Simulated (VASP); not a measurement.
Write the native input for VASP 6.6.1 that does the following.

```
Task                   : single point
Functional             : PBE
Potentials or basis    : VASP PAW PBE potentials, release 64 (Tl_d, Pb_d)
Cutoff                 : 520 eV
k mesh                 : 9 × 9 × 1
Occupations            : fermi-dirac, width 0.05 eV
Spin                   : no spin polarisation
Dipole correction      : yes
Further INCAR settings : ALGO = Normal; EDIFF = 1e-07; NBANDS = 35
```

The structure of TlPb lies in POSCAR:

```
TlPb
1.0
    3.4863518009      0.0000000000      0.0000000000
   -1.7431759004      3.0192692260      0.0000000000
    0.0000000000      0.0000000000     23.7198279774
Tl Pb
2 2
Direct
    0.3333333333      0.6666666667      0.3161911632
    0.0000000000      0.0000000000      0.5612696123
    0.6666666667      0.3333333333      0.4387303877
    0.3333333333      0.6666666667      0.6838088368
```

The cell isn't the ideal one: the (0 0 1) slab of TlPb, cut from the database cell, not relaxed.

One way to write it, as run:

INCAR

```
SYSTEM = TlPb
  PREC = Accurate
  ENCUT = 520
  EDIFF = 1E-7
  ISMEAR = -1
  SIGMA = 0.05
  LREAL = .False.
  LASPH = .True.
  NELM = 60
  ALGO = Normal
  ISIF = 2
  LWAVE = .False.
  LCHARG = .False.
  LDIPOL = .True.
  IDIPOL = 3
  DIPOL = 0.5 0.5 0.500
  GGA = PE
  NBANDS = 35
```

KPOINTS

```
regular mesh
0
Gamma
  9 9 1
  0 0 0
```

Potentials or basis: VASP PAW PBE potentials, release 64 (Tl_d, Pb_d).

Command:

```bash
$ cat potpaw_PBE.64/Tl_d/POTCAR potpaw_PBE.64/Pb_d/POTCAR > POTCAR
$ mpirun -np 1 vasp_std > vasp.out
```

It gave:

| Item | Value |
| --- | --- |
| Largest force | 0.082 eV/Å |
| Band gap on the k mesh | none (metal or under the smearing width) |

Wall time 3.3 min on 1 thread of Intel(R) Xeon(R) Platinum 8259CL CPU @ 2.50GHz (Skylake/Cascade Lake), on a shared host, peak memory 0.39 GiB.
